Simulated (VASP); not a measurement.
# LaTeCl (P4/nmm) in VASP: single point with r2SCAN

Aim: the single point of LaTeCl with r2SCAN.

Everything below comes from runs of VASP 6.6.1. Logs are shortened: lines on timing, memory, paths and dates and some standing lists are left out, and cuts for length are marked.

## (1) The cell of the first run

Symmetry: P4/nmm, No. 129, tetragonal system. The conventional cell has a = 4.555 Å, b = 4.555 Å, c = 8.320 Å, α = 90.00°, β = 90.00°, γ = 90.00°. Within 4.0 Å of La (site symmetry 4mm) lie 4 Cl at 3.03 Å and 5 Te at 3.30 to 3.37 Å. Within 4.3 Å of Te (site symmetry 4mm) lie 5 La at 3.30 to 3.37 Å and 4 Cl at 3.78 Å and 4 Te at 3.96 Å. Cl (site symmetry -4m2) has 4 La at 3.03 Å and 4 Cl at 3.22 Å and 4 Te at 3.78 Å within 4.0 Å.

## (2) Single point, r2SCAN

File POSCAR:

```
LaTeCl
1.0
    4.5552100000      0.0000000000      0.0000000000
    0.0000000000      4.5552100000      0.0000000000
    0.0000000000      0.0000000000      8.3201150000
La Te Cl
2 2 2
Direct
    0.0000000000      0.5000000000      0.7591020000
    0.5000000000      0.0000000000      0.2408980000
    0.0000000000      0.5000000000      0.3619310000
    0.5000000000      0.0000000000      0.6380690000
    0.0000000000      0.0000000000      0.0000000000
    0.5000000000      0.5000000000      0.0000000000
```

File INCAR.step1:

```
  PREC = Accurate
  ENCUT = 550
  ISMEAR = 0
  SIGMA = 0.01
  LREAL = F
  LASPH = T
  NELM = 200
  NBANDS = 33
  GGA = PE
  ALGO = Normal
  EDIFF = 1E-5
  LWAVE = T
  LCHARG = F
  GGA_COMPAT = F
  LMAXMIX = 6
```

File INCAR.step2:

```
  PREC = Accurate
  ENCUT = 550
  EDIFF = 1E-6
  ISMEAR = 0
  SIGMA = 0.01
  LREAL = F
  LASPH = T
  NELM = 200
  ALGO = Normal
  ISIF = 2
  LWAVE = F
  LCHARG = T
  METAGGA = R2SCAN
  LMIXTAU = T
  LELF = T
  LVHAR = T
  NBANDS = 33
  ISTART = 1
  GGA_COMPAT = F
  LMAXMIX = 6
```

File KPOINTS:

```
regular mesh
0
Gamma
  4 4 2
```

Potentials or basis: VASP PAW PBE potentials, release 64 (La, Te, Cl).

Command:

```
$ cat potpaw_PBE.64/La/POTCAR potpaw_PBE.64/Te/POTCAR potpaw_PBE.64/Cl/POTCAR > POTCAR
$ cp INCAR.step1 INCAR
$ mpirun -np 1 vasp_std > vasp.out
$ cp INCAR.step2 INCAR
$ mpirun -np 1 vasp_std > vasp.out
```

OUTCAR:

```text
PREC = Accurate
   ENCUT = 550
   EDIFF = 1E-6
   ISMEAR = 0
   LREAL = F
   LASPH = T
   NELM = 200
   ISIF = 2
   METAGGA = R2SCAN
   ISTART = 1

 ion  position               nearest neighbor table
   1  0.000  0.500  0.759-   5 3.03   6 3.03   5 3.03   6 3.03   3 3.30   4 3.37   4 3.37   4 3.37
                             4 3.37
   2  0.500  0.000  0.241-   5 3.03   6 3.03   6 3.03   5 3.03   4 3.30   3 3.37   3 3.37   3 3.37
                             3 3.37
   3  0.000  0.500  0.362-   1 3.30   2 3.37   2 3.37   2 3.37   2 3.37
   4  0.500  0.000  0.638-   2 3.30   1 3.37   1 3.37   1 3.37   1 3.37
   5  0.000  0.000  0.000-   1 3.03   2 3.03   1 3.03   2 3.03
   6  0.500  0.500  0.000-   1 3.03   2 3.03   2 3.03   1 3.03

  LATTYP: Found a simple tetragonal cell.
 ALAT       =     4.5552100000
 C/A-ratio  =     1.8265052544

  Lattice vectors:

 A1 = (   4.5552100000,   0.0000000000,   0.0000000000)
 A2 = (   0.0000000000,   4.5552100000,   0.0000000000)
 A3 = (   0.0000000000,   0.0000000000,   8.3201150000)

Analysis of symmetry for initial positions (statically):
=====================================================================
 Subroutine PRICEL returns:
 Original cell was already a primitive cell.

 Routine SETGRP: Setting up the symmetry group for a
 simple tetragonal supercell.

 Subroutine GETGRP returns: Found 16 space group operations
 (whereof  8 operations were pure point group operations)
 out of a pool of 16 trial point group operations.

The static configuration has the point symmetry D_2d.
 The point group associated with its full space group is D_4h.

Analysis of symmetry for dynamics (positions and initial velocities):
=====================================================================
 Subroutine PRICEL returns:
 Original cell was already a primitive cell.

 Routine SETGRP: Setting up the symmetry group for a
 simple tetragonal supercell.

 Subroutine GETGRP returns: Found 16 space group operations
 (whereof  8 operations were pure point group operations)
 out of a pool of 16 trial point group operations.

The dynamic configuration has the point symmetry D_2d.
 The point group associated with its full space group is D_4h.

 Subroutine INISYM returns: Found 16 space group operations
 (whereof  8 operations are pure point group operations),
 and found     1 'primitive' translations

----------------------------------------------------------------------------------------

                                     Primitive cell

  volume of cell :     172.6419

  direct lattice vectors                    reciprocal lattice vectors
     4.555210000  0.000000000  0.000000000     0.219528847  0.000000000  0.000000000
     0.000000000  4.555210000  0.000000000     0.000000000  0.219528847  0.000000000
     0.000000000  0.000000000  8.320115000     0.000000000  0.000000000  0.120190646

  length of vectors
     4.555210000  4.555210000  8.320115000     0.219528847  0.219528847  0.120190646

  position of ions in fractional coordinates (direct lattice)
     0.000000000  0.500000000  0.759102000
     0.500000000  0.000000000  0.240898000
     0.000000000  0.500000000  0.361931000
     0.500000000  0.000000000  0.638069000
     0.000000000  0.000000000  0.000000000
     0.500000000  0.500000000  0.000000000

  ion indices of the primitive-cell ions
   primitive index   ion index
                 1           1
                 2           2
                 3           3
                 4           4
                 5           5
                 6           6

----------------------------------------------------------------------------------------

 KPOINTS: regular mesh

Automatic generation of k-mesh.
 Grid dimensions read from file:
 generate k-points for:    4    4    2

 Generating k-lattice:

  Cartesian coordinates                     Fractional coordinates (reciprocal lattice)
     0.054882212  0.000000000  0.000000000     0.250000000  0.000000000  0.000000000
     0.000000000  0.054882212  0.000000000     0.000000000  0.250000000  0.000000000
     0.000000000  0.000000000  0.060095323     0.000000000  0.000000000  0.500000000

  Length of vectors
     0.054882212  0.054882212  0.060095323

  Shift w.r.t. Gamma in fractional coordinates (k-lattice)
     0.000000000  0.000000000  0.000000000

 Subroutine IBZKPT returns following result:
 ===========================================

 Found     12 irreducible k-points:

 Following reciprocal coordinates:
            Coordinates               Weight
  0.000000  0.000000  0.000000      1.000000
  0.250000  0.000000  0.000000      4.000000
  0.500000  0.000000  0.000000      2.000000
  0.250000  0.250000  0.000000      4.000000
  0.500000  0.250000  0.000000      4.000000
  0.500000  0.500000  0.000000      1.000000
  0.000000  0.000000  0.500000      1.000000
  0.250000  0.000000  0.500000      4.000000
  0.500000  0.000000  0.500000      2.000000
  0.250000  0.250000  0.500000      4.000000
  0.500000  0.250000  0.500000      4.000000
  0.500000  0.500000  0.500000      1.000000
   k-points           NKPTS =     12   k-points in BZ     NKDIM =     12   number of bands    NBANDS=     33
   number of dos      NEDOS =    301   number of ions     NIONS =      6
   total plane-waves  NPLWV =  82944
   dimension x,y,z NGX =    36 NGY =   36 NGZ =   64
   dimension x,y,z NGXF=    72 NGYF=   72 NGZF=  128
   ions per type =               2   2   2
   NGX,Y,Z   is equivalent  to a cutoff of  13.14, 13.14, 12.79 a.u.
   NGXF,Y,Z  is equivalent  to a cutoff of  26.28, 26.28, 25.58 a.u.
 SYSTEM =  unknown system
   PREC   = accura    normal or accurate (medium, high low for compatibility)
   ISTART =      1    job   : 0-new  1-cont  2-samecut
   ICHARG =      0    charge: 1-file 2-atom 10-const
   ISPIN  =      1    spin polarized calculation?
   LNONCOLLINEAR =      F non collinear calculations
   LSORBIT =      F    spin-orbit coupling
   LASPH  =      T    aspherical Exc in radial PAW
   ENCUT  =  550.0 eV  40.42 Ry    6.36 a.u.   8.71  8.71 15.91*2*pi/ulx,y,z
   NELM   =    200;   NELMIN=  2; NELMDL=  0     # of ELM steps
   EDIFF  = 0.1E-05   stopping-criterion for ELM
   LREAL  =      F    real-space projection
   EDIFFG = 0.1E-04   stopping-criterion for IOM
   NSW    =      0    number of steps for IOM
   IBRION =     -1    ionic relax: 0-MD 1-quasi-New 2-CG
   NFREE  =      0    steps in history (QN), initial steepest desc. (CG)
   ISIF   =      2    stress and relaxation
   ISYM   =      2    0-nonsym 1-usesym 2-fastsym
   POTIM  = 0.5000    time-step for ionic-motion
   TEBEG  =    0.0;   TEEND  =   0.0 temperature during run
   PSTRESS=    0.0 pullay stress
   NELECT =      48.0000    total number of electrons
   NUPDOWN=      -1.0000    fix difference up-down
   EMIN   =  10.00;   EMAX   =-10.00  energy-range for DOS
   EFERMI =   0.00;   METHOD = LEGACY
   ISMEAR =     0;   SIGMA  =   0.01  broadening in eV -4-tet -1-fermi 0-gaus
   EFERMI_NEDOS =   21; number of points for ismear=-14 and -15
   IALGO  =     38    algorithm
   IMIX   =      4    mixing-type and parameters
     AMIX     =   0.40;   BMIX     =  1.00
     AMIX_MAG =   1.60;   BMIX_MAG =  1.00
  volume/ion in A,a.u.               =      28.77       194.17
  Fermi-wavevector in a.u.,A,eV,Ry     =   1.068497  2.019166 15.533571  1.141685
  Thomas-Fermi vector in A             =   2.204147
   LORBIT       =      0    0 simple, 1 ext, 2 COOP (PROOUT), +10 PAW based schemes
   METAGGA = R2SCAN    functional components
   LHFCALC =     F    Hartree Fock is set to
   AEXX    =    0.0000 exact exchange contribution
   IVDW    =     0    specifies the selected vdW correction
   LEPSILON=     F    determine dielectric tensor
   LRPA    =     F    only Hartree local field effects (RPA)
 non-spin polarized calculation
 Gauss-broadening in eV      SIGMA  =   0.01
  energy-cutoff  :      550.00
  volume of cell :      172.64
 maximum number of plane-waves:      5103
 NGX is ok and might be reduce to    36
   NGX = 17   NGY = 17   NGZ = 31

 number of electron      48.0000004 magnetization

 Free energy of the ion-electron system (eV)
  ---------------------------------------------------
  ext. energy  EPLUGINS =         0.00000000
  ---------------------------------------------------
  free energy    TOTEN  =      -136.25610222 eV

  energy without entropy =     -136.25610222  energy(sigma->0) =     -136.25610222

 E-fermi :   6.4599     XC(G=0): -10.0240

 val. band max:        6.3270763717   @ k =   0.0000   0.0000   0.0000
 cond. band min:       7.3126956169   @ k =   0.0000   0.0000   0.0000
 fundamental gap:      0.9856192452
 Fermi energy:         6.4599218944

 k-point     1 :       0.0000    0.0000    0.0000
  band No.  band energies     occupation
      1     -27.5671      2.00000
      2     -27.5602      2.00000
      3     -11.7028      2.00000
      4     -10.7915      2.00000
      5     -10.7859      2.00000
      6     -10.7859      2.00000
[... 25 lines left out ...]
     32       8.7975      0.00000
     33       8.8690      0.00000

 k-point     2 :       0.2500    0.0000    0.0000
  band No.  band energies     occupation
      1     -27.5624      2.00000
      2     -27.5575      2.00000
      3     -11.5995      2.00000
      4     -11.0353      2.00000
      5     -10.8755      2.00000
      6     -10.8072      2.00000
[... 25 lines left out ...]
     32       8.8192      0.00000
     33       8.8259      0.00000
[... 322 lines left out ...]
     32       8.8097      0.00000
     33       8.8550      0.00000

 k-point    12 :       0.5000    0.5000    0.5000
  band No.  band energies     occupation
      1     -27.5492      2.00000
      2     -27.5492      2.00000
      3     -11.3963      2.00000
      4     -11.3963      2.00000
      5     -10.9053      2.00000
      6     -10.9053      2.00000
[... 25 lines left out ...]
     32       8.7877      0.00000
     33       8.8607      0.00000

------------------------ aborting loop because EDIFF is reached ----------------------------------------

  FORCE on cell =-STRESS in cart. coord.  units (eV):
  Direction    XX          YY          ZZ          XY          YZ          ZX
  --------------------------------------------------------------------------------------
  -------------------------------------------------------------------------------------
  Total        0.0526668      0.0526668     -0.0434707      0.0000000      0.0000000      0.0000000
  in kB        0.4887668      0.4887668     -0.4034238      0.0000000      0.0000000      0.0000000
  external PRESSURE =       0.1913699 kB  Pullay stress =       0.0000000 kB

 VOLUME and BASIS-vectors are now :
 -----------------------------------------------------------------------------
  energy-cutoff  :      550.00
  volume of cell :      172.64
      direct lattice vectors                 reciprocal lattice vectors
     4.555210000  0.000000000  0.000000000     0.219528847  0.000000000  0.000000000
     0.000000000  4.555210000  0.000000000     0.000000000  0.219528847  0.000000000
     0.000000000  0.000000000  8.320115000     0.000000000  0.000000000  0.120190646

 POSITION                                       TOTAL-FORCE (eV/Angst)
 -----------------------------------------------------------------------------------
      0.00000      2.27760      6.31582         0.000000     -0.000000     -0.010418
      2.27760      0.00000      2.00430        -0.000000     -0.000000      0.010418
      0.00000      2.27760      3.01131         0.000000      0.000000     -0.019962
      2.27760      0.00000      5.30881        -0.000000     -0.000000      0.019962
      0.00000      0.00000      0.00000         0.000000     -0.000000      0.000000
      2.27760      2.27760      0.00000         0.000000      0.000000      0.000000
 -----------------------------------------------------------------------------------
    total drift:                                0.000000      0.000000      0.000000

  FREE ENERGIE OF THE ION-ELECTRON SYSTEM (eV)
  ---------------------------------------------------
  free  energy   TOTEN  =      -136.2561022172 eV

  energy  without entropy=     -136.2561022172  energy(sigma->0) =     -136.25610222
```

It took 5 min on 1 thread of Intel Xeon Platinum 8375C at 2.90GHz (Ice Lake), shared host; peak memory 0.35 GiB.

Results:

```yaml
Free_energy: -136.2561 eV
Pressure: 0.0 GPa
Largest_force: 0.020 eV/Å
Band_gap_on_the_k_mesh: 0.99 eV
```

Forces on the atoms (eV/Å):
```
La   0.000  0.000 -0.010
La   0.000  0.000  0.010
Te   0.000  0.000 -0.020
Te   0.000  0.000  0.020
Cl   0.000  0.000  0.000
Cl   0.000  0.000  0.000
```

Levels at points of the mesh, in eV from the valence-band top:
| k point | band 20 | band 21 | band 22 | band 23 | band 24 | band 25 | band 26 | band 27 | band 28 | band 29 |
| --- | --- | --- | --- | --- | --- | --- | --- | --- | --- | --- |
| (0.00, 0.00, 0.00) | -1.59 | -1.59 | -0.04 | -0.04 | 0.00 | 0.99 | 2.10 | 2.33 | 2.38 | 2.38 |
| (0.50, 0.00, 0.00) | -2.31 | -1.60 | -1.60 | -1.11 | -1.11 | 2.31 | 2.31 | 2.44 | 2.44 | 2.44 |
| (0.50, 0.50, 0.00) | -2.61 | -1.62 | -1.62 | -0.92 | -0.92 | 2.28 | 2.28 | 2.44 | 2.44 | 2.46 |
| (0.00, 0.00, 0.50) | -1.39 | -1.39 | -0.76 | -0.19 | -0.19 | 1.42 | 1.65 | 2.39 | 2.40 | 2.40 |
| (0.50, 0.00, 0.50) | -2.57 | -1.52 | -1.52 | -0.75 | -0.75 | 2.27 | 2.27 | 2.41 | 2.41 | 2.45 |
| (0.50, 0.50, 0.50) | -2.61 | -1.25 | -1.25 | -0.95 | -0.95 | 2.34 | 2.34 | 2.39 | 2.39 | 2.41 |

Caveat: the PAW data sets were made with another functional, which shifts forces and pressure a little; spin-orbit coupling is left out, which moves the levels of the heavy elements.
